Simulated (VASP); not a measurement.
**PtSe2 (Sudovikovite): molecular dynamics**

Wanted: temperature and structure of PtSe2 (Sudovikovite) along a short trajectory. The start is a cell from a database of measured crystal structures.

Main program and level: VASP 6.6.1; r2SCAN; plane waves and PAW (Pt, Se).

The database entry behind the starting cell has ideal inner coordinates that were not refined, so it need not match the best structure at ambient conditions.

## (1) Starting point

The structure is trigonal, space group P-3m1 (No. 164). Conventional cell: a = 3.724 Å, b = 3.724 Å, c = 5.062 Å, α = 90.00°, β = 90.00°, γ = 120.00°. Nearest to Pt lie 6 Se at 2.49 Å. Se has 3 Pt at 2.49 Å nearest. Farther neighbours and most contacts between anions are not listed.

## (2) Relax the host

First cell and atoms are relaxed at a raised cutoff, so that later runs start from this functional's own cell.

INCAR reads:

```
SYSTEM = PtSe2
PREC = Accurate
ENCUT = 350
EDIFF = 1E-06
NELM = 120
ISMEAR = 0
SIGMA = 0.1
LREAL = .FALSE.
ALGO = Normal
METAGGA = R2SCAN
LASPH = .TRUE.
NBANDS = 17
LORBIT = 11
LWAVE = .FALSE.
LCHARG = .FALSE.
KPAR = 4
IBRION = 2
NSW = 40
ISIF = 3
EDIFFG = -0.02
POTIM = 0.4
```

POSCAR reads:

```
PtSe2
1.0
    3.7240000000      0.0000000000      0.0000000000
   -1.8620000000      3.2250786037      0.0000000000
    0.0000000000      0.0000000000      5.0620000000
Pt Se
1 2
Direct
    0.0000000000      0.0000000000      0.0000000000
    0.6666666667      0.3333333333      0.7500000000
    0.3333333333      0.6666666667      0.2500000000
```

KPOINTS reads:

```
Automatic mesh
0
Gamma
6 6 4
0 0 0
```

PAW data sets: Pt and Se (PBE family, release 64).

On the command line:

```console
mpirun -np 4 vasp_std
```

Log:

```text
[banner, memory and clock lines left out]
running    4 mpi-ranks, on    1 nodes
 distrk:  each k-point on    1 cores,    4 groups
 distr:  one band on    1 cores,    1 groups

 POSCAR found type information on POSCAR PtSe
 POSCAR found :  2 types and       3 ions
|                                                                             |
|               ----> ADVICE to this user running VASP <----                  |
|                                                                             |
|     You enforced a specific xc type in the INCAR file but a different       |
|     [... a line on the potential file left out ...]
|     I HOPE YOU KNOW WHAT YOU ARE DOING!                                     |
|                                                                             |

 LDA part: xc-table for (None), standard interpolation
 POSCAR, INCAR and KPOINTS ok, starting setup
 FFT: planning ... GRIDC
 FFT: planning ... GRID_SOFT
 FFT: planning ... GRID
 WAVECAR not read
 entering main loop
       N       E                     dE             d eps       ncg     rms          rms(c)
DAV:   1     0.156066493313E+02    0.15607E+02   -0.82798E+03   848   0.840E+02
DAV:   2    -0.840415268601E+02   -0.99648E+02   -0.97400E+02  1043   0.193E+02
DAV:   3    -0.874664575164E+02   -0.34249E+01   -0.34095E+01   952   0.368E+01
DAV:   4    -0.874881771027E+02   -0.21720E-01   -0.21714E-01  1071   0.324E+00
DAV:   5    -0.874884422236E+02   -0.26512E-03   -0.26512E-03   994   0.331E-01    0.136E+01
DAV:   6    -0.817350282302E+02    0.57534E+01   -0.82037E+00   863   0.264E+01    0.957E+00
DAV:   7    -0.813969950274E+02    0.33803E+00   -0.12274E+00   841   0.114E+01    0.453E+00
DAV:   8    -0.814288415406E+02   -0.31847E-01   -0.11359E-01   905   0.240E+00    0.120E+00
DAV:   9    -0.814204818567E+02    0.83597E-02   -0.30114E-02   884   0.185E+00    0.185E-01
DAV:  10    -0.814210988881E+02   -0.61703E-03   -0.43534E-03   988   0.458E-01    0.953E-02
DAV:  11    -0.814210948926E+02    0.39955E-05   -0.23690E-04   890   0.135E-01    0.468E-02
DAV:  12    -0.814210866703E+02    0.82223E-05   -0.21666E-05  1011   0.281E-02    0.684E-03
DAV:  13    -0.814210868374E+02   -0.16708E-06   -0.35467E-07   532   0.489E-03
   1 F= -.81421087E+02 E0= -.81419786E+02  d E =-.814211E+02
 curvature:   0.00 expect dE= 0.000E+00 dE for cont linesearch  0.000E+00
 trial: gam= 0.00000 g(F)=  0.102E-01 g(S)=  0.130E+00 ort = 0.000E+00 (trialstep = 0.100E+01)
 search vector abs. value=  0.140E+00
 bond charge predicted
       N       E                     dE             d eps       ncg     rms          rms(c)
DAV:   1    -0.820504960384E+02   -0.62941E+00   -0.13011E+01   843   0.299E+01    0.562E+00
DAV:   2    -0.815432352350E+02    0.50726E+00   -0.26800E+00   840   0.170E+01    0.382E+00
DAV:   3    -0.814291973677E+02    0.11404E+00   -0.26151E-01   852   0.520E+00    0.192E+00
DAV:   4    -0.814105136469E+02    0.18684E-01   -0.79952E-02   824   0.172E+00    0.758E-01
DAV:   5    -0.814106279697E+02   -0.11432E-03   -0.18779E-03  1035   0.258E-01    0.364E-01
DAV:   6    -0.814106626655E+02   -0.34696E-04   -0.60811E-04   865   0.144E-01    0.283E-02
DAV:   7    -0.814106661936E+02   -0.35281E-05   -0.23637E-05   895   0.354E-02    0.113E-02
DAV:   8    -0.814106672223E+02   -0.10287E-05   -0.89318E-07   808   0.788E-03    0.358E-03
DAV:   9    -0.814106678795E+02   -0.65718E-06   -0.32679E-07   452   0.382E-03
   2 F= -.81410668E+02 E0= -.81409226E+02  d E =0.104190E-01
[... from here on, the cycles between the ionic steps are left out ...]
   3 F= -.81451890E+02 E0= -.81450517E+02  d E =-.308031E-01
   4 F= -.81451885E+02 E0= -.81450515E+02  d E =-.307985E-01
   5 F= -.81454682E+02 E0= -.81453511E+02  d E =-.279701E-02
   6 F= -.81461276E+02 E0= -.81460413E+02  d E =-.939012E-02
   7 F= -.81467108E+02 E0= -.81466445E+02  d E =-.152226E-01
   8 F= -.81470658E+02 E0= -.81470175E+02  d E =-.355050E-02
   9 F= -.81474285E+02 E0= -.81474216E+02  d E =-.717719E-02
  10 F= -.81475324E+02 E0= -.81475281E+02  d E =-.103879E-02
  11 F= -.81477170E+02 E0= -.81477162E+02  d E =-.288483E-02
  12 F= -.81477369E+02 E0= -.81477365E+02  d E =-.308378E-02
  13 F= -.81477875E+02 E0= -.81477872E+02  d E =-.506346E-03
  14 F= -.81478725E+02 E0= -.81478722E+02  d E =-.135609E-02
  15 F= -.81478783E+02 E0= -.81478780E+02  d E =-.141433E-02
  16 F= -.81479098E+02 E0= -.81479095E+02  d E =-.314600E-03
  17 F= -.81479218E+02 E0= -.81479215E+02  d E =-.434787E-03
  18 F= -.81479261E+02 E0= -.81479258E+02  d E =-.427787E-04
  19 F= -.81479360E+02 E0= -.81479358E+02  d E =-.141766E-03
  20 F= -.81479417E+02 E0= -.81479416E+02  d E =-.198742E-03
  21 F= -.81479432E+02 E0= -.81479430E+02  d E =-.147029E-04
  22 F= -.81479473E+02 E0= -.81479472E+02  d E =-.558160E-04
  23 F= -.81479543E+02 E0= -.81479542E+02  d E =-.126359E-03
  24 F= -.81479637E+02 E0= -.81479637E+02  d E =-.220283E-03
  25 F= -.81479641E+02 E0= -.81479641E+02  d E =-.224558E-03
  26 F= -.81479668E+02 E0= -.81479668E+02  d E =-.251321E-03
  27 F= -.81479766E+02 E0= -.81479766E+02  d E =-.979302E-04
  28 F= -.81480001E+02 E0= -.81480001E+02  d E =-.332551E-03
  29 F= -.81480216E+02 E0= -.81480215E+02  d E =-.547398E-03
  30 F= -.81480354E+02 E0= -.81480354E+02  d E =-.138192E-03
 trial-energy change:   -0.000138  1 .order   -0.000137   -0.000176   -0.000097
 step:   0.7255(harm=  0.7255)  dis= 0.00391  next Energy=   -81.480413 (dE=-0.197E-03)
 bond charge predicted
       N       E                     dE             d eps       ncg     rms          rms(c)
DAV:   1    -0.814803587132E+02   -0.57428E-05   -0.90652E-03   820   0.538E-01    0.469E-02
DAV:   2    -0.814804171926E+02   -0.58479E-04   -0.32567E-04   978   0.107E-01    0.261E-02
DAV:   3    -0.814804182194E+02   -0.10268E-05   -0.59749E-06   991   0.210E-02    0.119E-02
DAV:   4    -0.814804195865E+02   -0.13671E-05   -0.20665E-06   670   0.128E-02    0.408E-03
DAV:   5    -0.814804201112E+02   -0.52477E-06   -0.23928E-07   417   0.412E-03
  31 F= -.81480420E+02 E0= -.81480420E+02  d E =-.204582E-03
 curvature:  -1.04 expect dE=-0.330E-04 dE for cont linesearch -0.961E-10
 trial: gam= 0.19239 g(F)=  0.361E-06 g(S)=  0.314E-04 ort = 0.379E-06 (trialstep = 0.404E+00)
 search vector abs. value=  0.895E-04
 reached required accuracy - stopping structural energy minimisation
```

The job ended after 2 min (4 MPI ranks of Intel Xeon 6975P-C (Granite Rapids), shared host; peak memory 0.67 GiB; 7.9 min of CPU time).

The logs omit lines about the potential files and the build; timing stands in the text.

Parts of OUTCAR (step 2):

```text
ion  position               nearest neighbor table
   1  0.000  0.000  0.000-   2 2.49   3 2.49   2 2.49   3 2.49   2 2.49   3 2.49
   2  0.667  0.333  0.750-   1 2.49   1 2.49   1 2.49
   3  0.333  0.667  0.250-   1 2.49   1 2.49   1 2.49

  LATTYP: Found a hexagonal cell.
 ALAT       =     3.7240000000
 C/A-ratio  =     1.3592910849

 Subroutine GETGRP returns: Found 12 space group operations
 (whereof 12 operations were pure point group operations)

The static configuration has the point symmetry D_3d.

 Found     24 irreducible k-points:

   k-points           NKPTS =     24   k-points in BZ     NKDIM =     24   number of bands    NBANDS=     17

   dimension x,y,z NGX =    24 NGY =   24 NGZ =   32
   dimension x,y,z NGXF=    48 NGYF=   48 NGZF=   64

   ENCUT  =  350.0 eV  25.72 Ry    5.07 a.u.   5.68  5.68  7.72*2*pi/ulx,y,z

   NELECT =      22.0000    total number of electrons

 k-points in reciprocal lattice and weights: Automatic mesh
   0.00000000  0.00000000  0.00000000       0.007
   0.16666667  0.00000000  0.00000000       0.042
   0.33333333 -0.00000000  0.00000000       0.042
   0.50000000 -0.00000000  0.00000000       0.021
   0.16666667  0.16666667  0.00000000       0.042
   0.33333333  0.16666667  0.00000000       0.083
   0.33333333  0.33333333  0.00000000       0.014
   0.00000000  0.00000000  0.25000000       0.014
   0.16666667  0.00000000  0.25000000       0.042
[...]
0.33333333  0.16666667  0.50000000       0.083
   0.33333333  0.33333333  0.50000000       0.014

 average (electrostatic) potential at core
       1 -75.4608       2 -58.3618       3 -58.3618

 E-fermi :   5.0490

 k-point     1 :       0.0000    0.0000    0.0000
  band No.  band energies     occupation
    ...
      7       0.9552      2.00000
      8       2.3726      2.00000
      9       3.9666      2.00000
     10       3.9666      2.00000
     11       4.7485      1.99998
     12       6.8977      0.00000
     13       6.8977      0.00000
     14       9.4676      0.00000
     15       9.6954      0.00000
     16      12.9090      0.00000
    ...

 k-point     2 :       0.1667    0.0000    0.0000
  band No.  band energies     occupation
    ...
      7       0.7754      2.00000
      8       1.8589      2.00000
      9       3.3612      2.00000
     10       3.7924      2.00000
     11       4.5022      2.00000
     12       6.1084      0.00000
     13       6.7637      0.00000
     14      10.6474      0.00000
     15      10.9539      0.00000
     16      12.4919      0.00000
    ...

 k-point     3 :       0.3333   -0.0000    0.0000
  band No.  band energies     occupation
    ...
      7       0.8100      2.00000
      8       1.4703      2.00000
      9       2.4838      2.00000
     10       2.9007      2.00000
     11       3.1273      2.00000
     12       6.1586      0.00000
     13       6.9553      0.00000
     14       9.7746      0.00000
     15      11.7162      0.00000
     16      12.8932      0.00000
    ...

  Total        0.0051798      0.0051798      0.0488511      0.0000000      0.0000000      0.0000000
  in kB        0.1222779      0.1222779      1.1532078      0.0000000      0.0000000      0.0000000
  external PRESSURE =       0.4659212 kB  Pullay stress =       0.0000000 kB

  energy-cutoff  :      350.00
  volume of cell :       67.87
      direct lattice vectors                 reciprocal lattice vectors
     3.724216271  0.000000000 -0.000000000     0.268512870  0.155025978  0.000000000
    -1.862108136  3.225265900  0.000000000    -0.000000000  0.310051956 -0.000000000
    -0.000000000  0.000000000  5.650370368     0.000000000  0.000000000  0.176979549

 POSITION                                       TOTAL-FORCE (eV/Angst)
 -----------------------------------------------------------------------------------
      0.00000      0.00000      0.00000         0.000000     -0.000000      0.000000
      1.86211      1.07509      4.34406         0.000000     -0.000000     -0.002161
     -0.00000      2.15018      1.30631        -0.000000      0.000000      0.002161
 -----------------------------------------------------------------------------------
    total drift:                               -0.000000     -0.000000      0.000000

  FREE ENERGIE OF THE ION-ELECTRON SYSTEM (eV)
  ---------------------------------------------------
  free  energy   TOTEN  =       -81.4804201112 eV

  energy  without entropy=      -81.4804200128  energy(sigma->0) =      -81.48042006

 reached required accuracy - stopping structural energy minimisation

 total charge
# of ion       s       p       d       tot
------------------------------------------
    1        0.670   0.697   7.973   9.340
    2        1.479   2.284   0.059   3.822
    3        1.479   2.284   0.059   3.822
--------------------------------------------------
tot          3.627   5.264   8.092  16.983

[... 3 further parts left out ...]
```

CONTCAR:

```
PtSe2
   1.00000000000000
     3.7242162711918922    0.0000000000000000   -0.0000000000000000
    -1.8621081355959461    3.2252659000462760    0.0000000000000000
    -0.0000000000000001    0.0000000000000000    5.6503703678971355
  Pt              Se
     1     2
Direct
     0.0000000000000000    0.0000000000000000    0.0000000000000000
     0.6666666667000030    0.3333333332999970    0.7688095299560656
     0.3333333332999970    0.6666666667000030    0.2311904700439343
```

The gap is read on the k-mesh alone, so it is an upper bound where the band edges lie off the mesh. The PAW data sets were made with PBE, which is usual practice but a small mismatch for other functionals. After so large a change of volume the plane waves of the start cell no longer fit, so the final stress carries a basis-set error. The run keeps the 12 symmetry operations of its start, so it cannot find a distortion of lower symmetry.

Relaxation path (22 of 31):

| step | energy less that of the first step (eV) | largest force (eV/Å) | pressure (GPa) | volume (Å³) |
| --- | --- | --- | --- | --- |
| 1 | 0.0000 | 0.3631 | 4.83 | 60.80 |
| 2 | 0.0104 | 0.5809 | -4.62 | 65.20 |
| 4 | -0.0308 | 0.0938 | 0.16 | 62.73 |
| 5 | -0.0336 | 0.1009 | 0.17 | 62.90 |
| 7 | -0.0460 | 0.1692 | 0.38 | 64.39 |
| 8 | -0.0496 | 0.1662 | -0.04 | 64.99 |
| 10 | -0.0542 | 0.1157 | -1.01 | 66.90 |
| 11 | -0.0561 | 0.0111 | -0.56 | 67.23 |
| 12 | -0.0563 | 0.0348 | -0.35 | 67.38 |
| 14 | -0.0576 | 0.0463 | 0.18 | 66.97 |
| 15 | -0.0577 | 0.0493 | 0.32 | 66.86 |
| 17 | -0.0581 | 0.0216 | 0.00 | 66.98 |
| 18 | -0.0582 | 0.0210 | 0.03 | 66.98 |
| 20 | -0.0583 | 0.0102 | 0.28 | 67.00 |
| 21 | -0.0583 | 0.0120 | 0.27 | 67.01 |
| 22 | -0.0584 | 0.0149 | 0.26 | 67.04 |
| 24 | -0.0585 | 0.0366 | 0.17 | 67.24 |
| 25 | -0.0586 | 0.0654 | 0.05 | 67.50 |
| 27 | -0.0587 | 0.0522 | 0.06 | 67.45 |
| 28 | -0.0589 | 0.0501 | -0.03 | 67.59 |
| 30 | -0.0593 | 0.0238 | -0.12 | 67.88 |
| 31 | -0.0593 | 0.0022 | 0.05 | 67.87 |

| conventional cell, symmetrised | before | after | change |
| --- | --- | --- | --- |
| a (Å) | 3.724 | 3.724 | +0.0 % |
| b (Å) | 3.724 | 3.724 | +0.0 % |
| c (Å) | 5.062 | 5.650 | +11.6 % |
| volume (Å³/atom) | 20.27 | 22.62 | +11.6 % |

The atoms that moved most (Å, as changes of fractional coordinates times the final cell):

| atom | dx | dy | dz | length |
| --- | --- | --- | --- | --- |
| Se3 | 0.000 | 0.000 | -0.106 | 0.106 |
| Se2 | 0.000 | 0.000 | 0.106 | 0.106 |

The relaxed structure:

```xyz
3
Lattice="3.7242 0.0000 0.0000 -1.8621 3.2253 0.0000 0.0000 0.0000 5.6504" Properties=species:S:1:pos:R:3 pbc="T T T"
Pt    0.0000    0.0000    0.0000
Se    1.8621    1.0751    4.3441
Se    0.0000    2.1502    1.3063
```

A gap read on the k-mesh alone can miss the band edges.

This step gave:

```yaml
electronic_cycles: 188
electrons: 22
free_energy_toten: -81.4804 eV
fermi_energy: 5.049 eV
labelled_metallic_from_the_levels_on_this_mesh: no
gap_on_the_k_mesh: 0.6271 eV
least_direct_gap_on_the_k_mesh: 1.282 eV
```

The run ended after 31 ionic steps, 0.059 eV below its first step, once forces and stress met EDIFFG = -0.02.

An edge changed by 12 % against the database cell. Without a dispersion term, weakly bound directions of a crystal swell by this much or more.

(Part 1 of 3 ends here.)

[Lines on the potential files, build, host, timing and source positions are cut from VASP's logs without a mark.]

[Logs are printed without paths, hosts, clocks, repeated set-up lines and the standing remarks that a program may print on its own settings, such as how far it seeks lower states.]

[Hosts, paths, dates, database ids (printed as entryN), source tags and the programs' standing remarks are cut or masked in the printed files.]

[Runs that stopped without an error message from VASP are left out.]
